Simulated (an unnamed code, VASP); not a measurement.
# Cross-check of B6P (R-3m) between VASP and the unnamed code

One calculation is typed for both programs; each brings its own data sets. How far apart do they land? The cell is taken from a series of runs on this material, whose earlier steps may have relaxed, scaled, displaced or heated it; both programs get it as it stands.

Method: plane waves, with VASP 6.6.1 beside it; PBEsol, in the unnamed code.

## 1. Set-up

The structure is trigonal, space group R-3m (No. 166). Conventional cell: a = 5.979 Å, b = 5.979 Å, c = 11.828 Å, α = 90.00°, β = 90.00°, γ = 120.00°. Nearest to B lie 5 B at 1.75 to 1.80 Å and 1 P at 1.91 Å. Nearest to B lie 6 B at 1.74 to 1.88 Å. Nearest to P lie 3 B at 1.91 Å and 1 P at 2.24 Å. Farther neighbours are not listed.

## 2. VASP: relaxation of cell and atoms, PBEsol

The relaxed volume is the usual yardstick between codes: in a stiff, nearly cubic crystal its relative difference is about their pressure difference at one cell divided by the bulk modulus.

Lines of VASP's logs that name or quote its potential files are left out.

INCAR reads:

```
SYSTEM = B6P
PREC = Accurate
ENCUT = 500
EDIFF = 1E-07
NELM = 120
ISMEAR = -1
SIGMA = 0.01
LREAL = .FALSE.
ALGO = Normal
GGA = PS
NBANDS = 37
LORBIT = 11
LWAVE = .FALSE.
LCHARG = .FALSE.
ISIF = 3
IBRION = 2
NSW = 80
EDIFFG = -0.005
LASPH = .TRUE.
GGA_COMPAT = .FALSE.
NELMIN = 4
EFERMI = MIDGAP
KPAR = 4
```

POSCAR reads:

```
B6P
1.0
    2.9896830000      1.7260940000      3.9425520000
   -2.9896830000      1.7260940000      3.9425520000
    0.0000000000     -3.4521890000      3.9425520000
B P
12 2
Direct
    0.1840465875      0.7173268495      0.1840464701
    0.1840465875      0.1840465875      0.7173267321
    0.7173268495      0.1840465875      0.1840464701
    0.2826733853      0.8159536473      0.8159535299
    0.8159536473      0.2826733853      0.8159535299
    0.8159536473      0.8159536473      0.2826732679
    0.0128178203      0.3265598127      0.0128177029
    0.0128178203      0.0128178203      0.3265596953
    0.3265598127      0.0128178203      0.0128177029
    0.6734404221      0.9871824145      0.9871822971
    0.9871824145      0.6734404221      0.9871822971
    0.9871824145      0.9871824145      0.6734403047
    0.4052544213      0.4052544213      0.4052543040
    0.5947458134      0.5947458134      0.5947456961
```

KPOINTS reads:

```
Automatic mesh
0
Gamma
6 6 6
0 0 0
```

Potentials, in the order of the species: B and P (PBE family, release 64).

Run with:

```
> mpirun -np 4 vasp_std
```

Numbers of over 12 decimals in the logs are rounded to 6 here.

The program printed:

```text
[banner, memory and clock lines left out]
running    4 mpi-ranks, on    1 nodes
 distrk:  each k-point on    1 cores,    4 groups
 distr:  one band on    1 cores,    1 groups

 POSCAR found type information on POSCAR B P
 POSCAR found :  2 types and      14 ions
|                                                                             |
|               ----> ADVICE to this user running VASP <----                  |
|                                                                             |
|     You enforced a specific xc type in the INCAR file but a different       |
|     [... a line on the potential file left out ...]
|     I HOPE YOU KNOW WHAT YOU ARE DOING!                                     |
|                                                                             |

 LDA part: xc-table for (Slater+PW92), standard interpolation
 POSCAR, INCAR and KPOINTS ok, starting setup
 FFT: planning ... GRIDC
 FFT: planning ... GRID_SOFT
 FFT: planning ... GRID
 WAVECAR not read
 entering main loop
       N       E                     dE             d eps       ncg     rms          rms(c)
DAV:   1     0.100194133769E+03    0.10019E+03   -0.20406E+04  2368   0.109E+03
DAV:   2    -0.990247099512E+02   -0.19922E+03   -0.18700E+03  3069   0.211E+02
DAV:   3    -0.107251714235E+03   -0.82270E+01   -0.81493E+01  3104   0.391E+01
DAV:   4    -0.107332336756E+03   -0.80623E-01   -0.80507E-01  3112   0.425E+00
DAV:   5    -0.107333297754E+03   -0.96100E-03   -0.96069E-03  3079   0.452E-01    0.148E+01
DAV:   6    -0.101092315988E+03    0.62410E+01   -0.77274E+00  2872   0.139E+01    0.893E+00
DAV:   7    -0.100084348930E+03    0.10080E+01   -0.39310E+00  3123   0.900E+00    0.289E+00
DAV:   8    -0.100050615663E+03    0.33733E-01   -0.69106E-01  2882   0.387E+00    0.161E+00
DAV:   9    -0.100043190592E+03    0.74251E-02   -0.40793E-02  2896   0.993E-01    0.892E-01
DAV:  10    -0.100042808020E+03    0.38257E-03   -0.77775E-03  2964   0.384E-01    0.252E-01
DAV:  11    -0.100042925281E+03   -0.11726E-03   -0.10422E-03  2976   0.161E-01    0.360E-02
DAV:  12    -0.100042910961E+03    0.14320E-04   -0.19003E-04  2946   0.763E-02    0.218E-02
DAV:  13    -0.100042915369E+03   -0.44075E-05   -0.27085E-05  2963   0.275E-02    0.375E-03
DAV:  14    -0.100042915230E+03    0.13822E-06   -0.29756E-06  2929   0.857E-03    0.250E-03
DAV:  15    -0.100042915356E+03   -0.12576E-06   -0.50671E-07  2947   0.350E-03    0.252E-03
DAV:  16    -0.100042915274E+03    0.82166E-07   -0.13358E-07  1881   0.164E-03
   1 F= -.10004292E+03 E0= -.10004292E+03  d E =-.100043E+03
[...]
2 F= -.10004412E+03 E0= -.10004412E+03  d E =-.120767E-02
[...]
3 F= -.10004536E+03 E0= -.10004536E+03  d E =-.244181E-02
[...]
4 F= -.10004566E+03 E0= -.10004566E+03  d E =-.302956E-03
[...]
5 F= -.10004566E+03 E0= -.10004566E+03  d E =-.304800E-03
[...]
6 F= -.10004576E+03 E0= -.10004576E+03  d E =-.950977E-04
[...]
7 F= -.10004576E+03 E0= -.10004576E+03  d E =-.987072E-04
 curvature:  -0.70 expect dE=-0.165E-04 dE for cont linesearch -0.132E-07
 trial: gam= 0.14888 g(F)=  0.223E-04 g(S)=  0.110E-05 ort =-0.205E-05 (trialstep = 0.951E+00)
 search vector abs. value=  0.278E-04
 bond charge predicted
       N       E                     dE             d eps       ncg     rms          rms(c)
DAV:   1    -0.100045769010E+03   -0.83340E-05   -0.79104E-04  2408   0.138E-01    0.904E-03
DAV:   2    -0.100045769827E+03   -0.81750E-06   -0.18233E-05  3091   0.193E-02    0.388E-03
DAV:   3    -0.100045769592E+03    0.23518E-06   -0.81152E-07  2975   0.448E-03    0.194E-03
DAV:   4    -0.100045769611E+03   -0.18934E-07   -0.15628E-07  1927   0.178E-03
   8 F= -.10004577E+03 E0= -.10004577E+03  d E =-.901667E-05
 trial-energy change:   -0.000009  1 .order   -0.000009   -0.000022    0.000004
 step:   0.8056(harm=  0.8056)  dis= 0.00032  next Energy=  -100.045770 (dE=-0.932E-05)
 reached required accuracy - stopping structural energy minimisation
```

OUTCAR, selected parts (step 2):

```text
ion  position               nearest neighbor table
   1  0.184  0.717  0.184-   6 1.75   4 1.75   9 1.77   8 1.77  11 1.80  13 1.91
   2  0.184  0.184  0.717-   4 1.75   5 1.75   7 1.77   9 1.77  12 1.80  13 1.91
   3  0.717  0.184  0.184-   6 1.75   5 1.75   7 1.77   8 1.77  10 1.80  13 1.91
   4  0.283  0.816  0.816-   2 1.75   1 1.75  11 1.77  12 1.77   9 1.80  14 1.91
   5  0.816  0.283  0.816-   2 1.75   3 1.75  10 1.77  12 1.77   7 1.80  14 1.91
   6  0.816  0.816  0.283-   1 1.75   3 1.75  10 1.77  11 1.77   8 1.80  14 1.91
   7  0.013  0.327  0.013-  11 1.74   3 1.77   2 1.77   5 1.80   9 1.88   8 1.88
   8  0.013  0.013  0.327-  12 1.74   3 1.77   1 1.77   6 1.80   9 1.88   7 1.88
   9  0.327  0.013  0.013-  10 1.74   1 1.77   2 1.77   4 1.80   7 1.88   8 1.88
  10  0.673  0.987  0.987-   9 1.74   5 1.77   6 1.77   3 1.80  11 1.88  12 1.88
  11  0.987  0.673  0.987-   7 1.74   4 1.77   6 1.77   1 1.80  10 1.88  12 1.88
  12  0.987  0.987  0.673-   8 1.74   5 1.77   4 1.77   2 1.80  10 1.88  11 1.88
  13  0.405  0.405  0.405-   2 1.91   1 1.91   3 1.91  14 2.24
  14  0.595  0.595  0.595-   6 1.91   5 1.91   4 1.91  13 2.24

  LATTYP: Found a trigonal (rhomboedric) cell.
 ALAT       =     5.2403550653
 COS(alpha) =     0.3490331822

 Subroutine GETGRP returns: Found 12 space group operations
 (whereof 12 operations were pure point group operations)

The static configuration has the point symmetry D_3d.

 Found     32 irreducible k-points:

   k-points           NKPTS =     32   k-points in BZ     NKDIM =     32   number of bands    NBANDS=     37

   dimension x,y,z NGX =    40 NGY =   40 NGZ =   40
   dimension x,y,z NGXF=    80 NGYF=   80 NGZF=   80

   ENCUT  =  500.0 eV  36.75 Ry    6.06 a.u.   9.55  9.55  9.55*2*pi/ulx,y,z

   NELECT =      46.0000    total number of electrons

 k-points in reciprocal lattice and weights: Automatic mesh
   0.00000000  0.00000000  0.00000000       0.005
   0.16666667  0.00000000  0.00000000       0.028
   0.33333333  0.00000000  0.00000000       0.028
   0.50000000  0.00000000  0.00000000       0.014
   0.16666667  0.16666667  0.00000000       0.028
   0.33333333  0.16666667  0.00000000       0.056
   0.50000000  0.16666667  0.00000000       0.056
  -0.33333333  0.16666667 -0.00000000       0.056
  -0.16666667  0.16666667  0.00000000       0.028
[...]
-0.33333333  0.50000000  0.33333333       0.028
   0.50000000  0.50000000  0.50000000       0.005

 average (electrostatic) potential at core
       1 -26.0020       2 -26.0021       3 -26.0020       4 -26.0020       5 -26.0020
       6 -26.0020       7 -25.6223       8 -25.6223       9 -25.6223      10 -25.6222
      11 -25.6222      12 -25.6222      13 -82.6588      14 -82.6588

 E-fermi :   6.3578

 k-point     1 :       0.0000    0.0000    0.0000
  band No.  band energies     occupation
    ...
     19       3.6720      2.00000
     20       4.7035      2.00000
     21       4.7035      2.00000
     22       5.1408      2.00000
     23       5.1408      2.00000
     24       9.4852      0.00000
     25       9.5434      0.00000
     26       9.5434      0.00000
     27       9.7769      0.00000
     28      10.6146      0.00000
    ...

 k-point     2 :       0.1667    0.0000    0.0000
  band No.  band energies     occupation
    ...
     19       4.0116      2.00000
     20       4.2958      2.00000
     21       4.5333      2.00000
     22       4.7475      2.00000
     23       5.1579      2.00000
     24       9.0389      0.00000
     25       9.5167      0.00000
     26       9.9519      0.00000
     27      10.0637      0.00000
     28      10.7351      0.00000
    ...

 k-point     3 :       0.3333    0.0000    0.0000
  band No.  band energies     occupation
    ...
     19       3.3505      2.00000
     20       3.4108      2.00000
     21       3.9866      2.00000
     22       4.3155      2.00000
     23       5.1566      2.00000
     24       8.1693      0.00000
     25       9.4046      0.00000
     26       9.5426      0.00000
     27      10.0598      0.00000
     28      11.2024      0.00000
    ...

  Total        0.0041125      0.0041125     -0.0070557      0.0000000      0.0000000      0.0000000
  in kB        0.0542755      0.0542756     -0.0931176      0.0000000      0.0000000      0.0000000
  external PRESSURE =       0.0051445 kB  Pullay stress =       0.0000000 kB

  energy-cutoff  :      500.00
  volume of cell :      121.40
      direct lattice vectors                 reciprocal lattice vectors
     2.985758329  1.723828091  3.931122805     0.167461645  0.096684023  0.084793425
    -2.985758329  1.723828091  3.931122805    -0.167461645  0.096684023  0.084793425
     0.000000000 -3.447657178  3.931122803     0.000000000 -0.193368046  0.084793400

 POSITION                                       TOTAL-FORCE (eV/Angst)
 -----------------------------------------------------------------------------------
     -1.59306      0.91976      4.26615         0.001554     -0.000897      0.000419
      0.00000     -1.83951      4.26615         0.000000      0.001794      0.000419
      1.59306      0.91976      4.26615        -0.001554     -0.000897      0.000419
     -1.59306     -0.91976      7.52722         0.001554      0.000897     -0.000419
      1.59306     -0.91976      7.52722        -0.001554      0.000897     -0.000419
      0.00000      1.83951      7.52722         0.000000     -0.001794     -0.000419
     -0.93467      0.53963      1.38693         0.000435     -0.000251     -0.000963
      0.00000     -1.07927      1.38693         0.000000      0.000503     -0.000963
      0.93467      0.53963      1.38693        -0.000435     -0.000251     -0.000963
     -0.93467     -0.53963     10.40644         0.000435      0.000251      0.000963
      0.93467     -0.53963     10.40644        -0.000435      0.000251      0.000963
      0.00000      1.07927     10.40644         0.000000     -0.000503      0.000963
      0.00000      0.00000      4.77770         0.000000     -0.000000      0.001675
      0.00000     -0.00000      7.01567         0.000000      0.000000     -0.001675
 -----------------------------------------------------------------------------------
    total drift:                               -0.000000     -0.000541     -0.001353

  FREE ENERGIE OF THE ION-ELECTRON SYSTEM (eV)
  ---------------------------------------------------
  free  energy   TOTEN  =      -100.0457696111 eV

  energy  without entropy=     -100.0457696111  energy(sigma->0) =     -100.04576961

 reached required accuracy - stopping structural energy minimisation

 total charge
# of ion       s       p       d       tot
------------------------------------------
    1        0.686   1.407   0.000   2.093
    2        0.686   1.407   0.000   2.093
    3        0.686   1.407   0.000   2.093
    4        0.686   1.407   0.000   2.093
    5        0.686   1.407   0.000   2.093
    6        0.686   1.407   0.000   2.093
    7        0.679   1.312   0.000   1.991
    8        0.679   1.312   0.000   1.991
    9        0.679   1.312   0.000   1.991
   10        0.679   1.312   0.000   1.991
   11        0.679   1.312   0.000   1.991
   12        0.679   1.312   0.000   1.991
   13        0.994   1.591   0.000   2.585
   14        0.994   1.591   0.000   2.585
--------------------------------------------------
tot         10.174  19.499   0.000  29.672

[... 3 further parts left out ...]
```

CONTCAR:

```
B6P
   1.00000000000000
     2.9857583288914484    1.7238280912920145    3.9311228046615421
    -2.9857583288914484    1.7238280912920145    3.9311228046615421
     0.0000000000000000   -3.4476571783713768    3.9311228033929404
  B               P
    12     2
Direct
     0.1838900359364826    0.7174439931877252    0.1838899185365228
     0.1838900359364754    0.1838900359364754    0.7174438757877204
     0.7174439931877252    0.1838900359364826    0.1838899185365228
     0.2825562416122730    0.8161101988635154    0.8161100814634772
     0.8161101988635154    0.2825562416122730    0.8161100814634772
     0.8161101988635228    0.8161101988635228    0.2825561242122796
     0.0132541610069499    0.3262983554483410    0.0132540436069353
     0.0132541610069559    0.0132541610069559    0.3262982380483782
     0.3262983554483410    0.0132541610069499    0.0132540436069353
     0.6737018793516570    0.9867460737930481    0.9867459563930646
     0.9867460737930481    0.6737018793516570    0.9867459563930646
     0.9867460737930422    0.9867460737930422    0.6737017619516219
     0.4051174344645894    0.4051174344645894    0.4051173171646003
     0.5948828002354140    0.5948828002354140    0.5948826829354017
```

The run keeps the 12 symmetry operations of its start, so it cannot find a distortion of lower symmetry.

(Continued in part 2 of 2.)

[Lines on the potential files, build, host, timing and source positions are cut from VASP's logs without a mark.]

[Logs are printed without paths, hosts, clocks, repeated set-up lines and the standing remarks that a program may print on its own settings, such as how far it seeks lower states.]

[Hosts, paths, dates, database ids (printed as entryN), source tags and the programs' standing remarks are cut or masked in the printed files.]

[VASP runs that did not converge can be left out without a line of their own.]
